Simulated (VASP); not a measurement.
A run of VASP 6.6.1:

File INCAR:

```
SYSTEM = CaMg2
PREC = Accurate
ENCUT = 520
EDIFF = 1E-7
ISMEAR = 0
SIGMA = 0.1
LREAL = .FALSE.
LASPH = .TRUE.
NELM = 100
ALGO = Normal
ISIF = 2
LWAVE = .FALSE.
LCHARG = .FALSE.
GGA = PE
NBANDS = 23
```

KPOINTS

```
Automatic mesh
0
G
  9 9 6
  0 0 0
```

POSCAR

```
CaMg2
1.0
    6.0897390538      0.0000000000      0.0000000000
   -3.0448695269      5.2738687230      0.0000000000
    0.0000000000      0.0000000000      5.3970095088
Ca Mg
2 4
Direct
    0.3333333333      0.6666666667      0.5000000000
    0.6666666667      0.3333333333      0.5000000000
    0.6940767298      0.0000000000      0.0000000000
    0.0000000000      0.6940767298      0.0000000000
    0.3059232702      0.3059232702      0.0000000000
    0.0000000000      0.0000000000      0.5000000000
```

Potentials or basis: VASP PAW PBE potentials, release 64 (Ca_sv, Mg).

Run with:

```console
$ cat potpaw_PBE.64/Ca_sv/POTCAR potpaw_PBE.64/Mg/POTCAR > POTCAR
$ mpirun -np 1 vasp_std > vasp.out
```

Hardware: 1 thread of Intel(R) Xeon(R) 6975P-C (Granite Rapids) (shared host).

Q: Estimate the wall time of this run.

A: It took 92 s on 1 thread of Intel(R) Xeon(R) 6975P-C (Granite Rapids), with other jobs on the host, peak memory 0.39 GiB. Counts: scf iterations 14, k points 48.
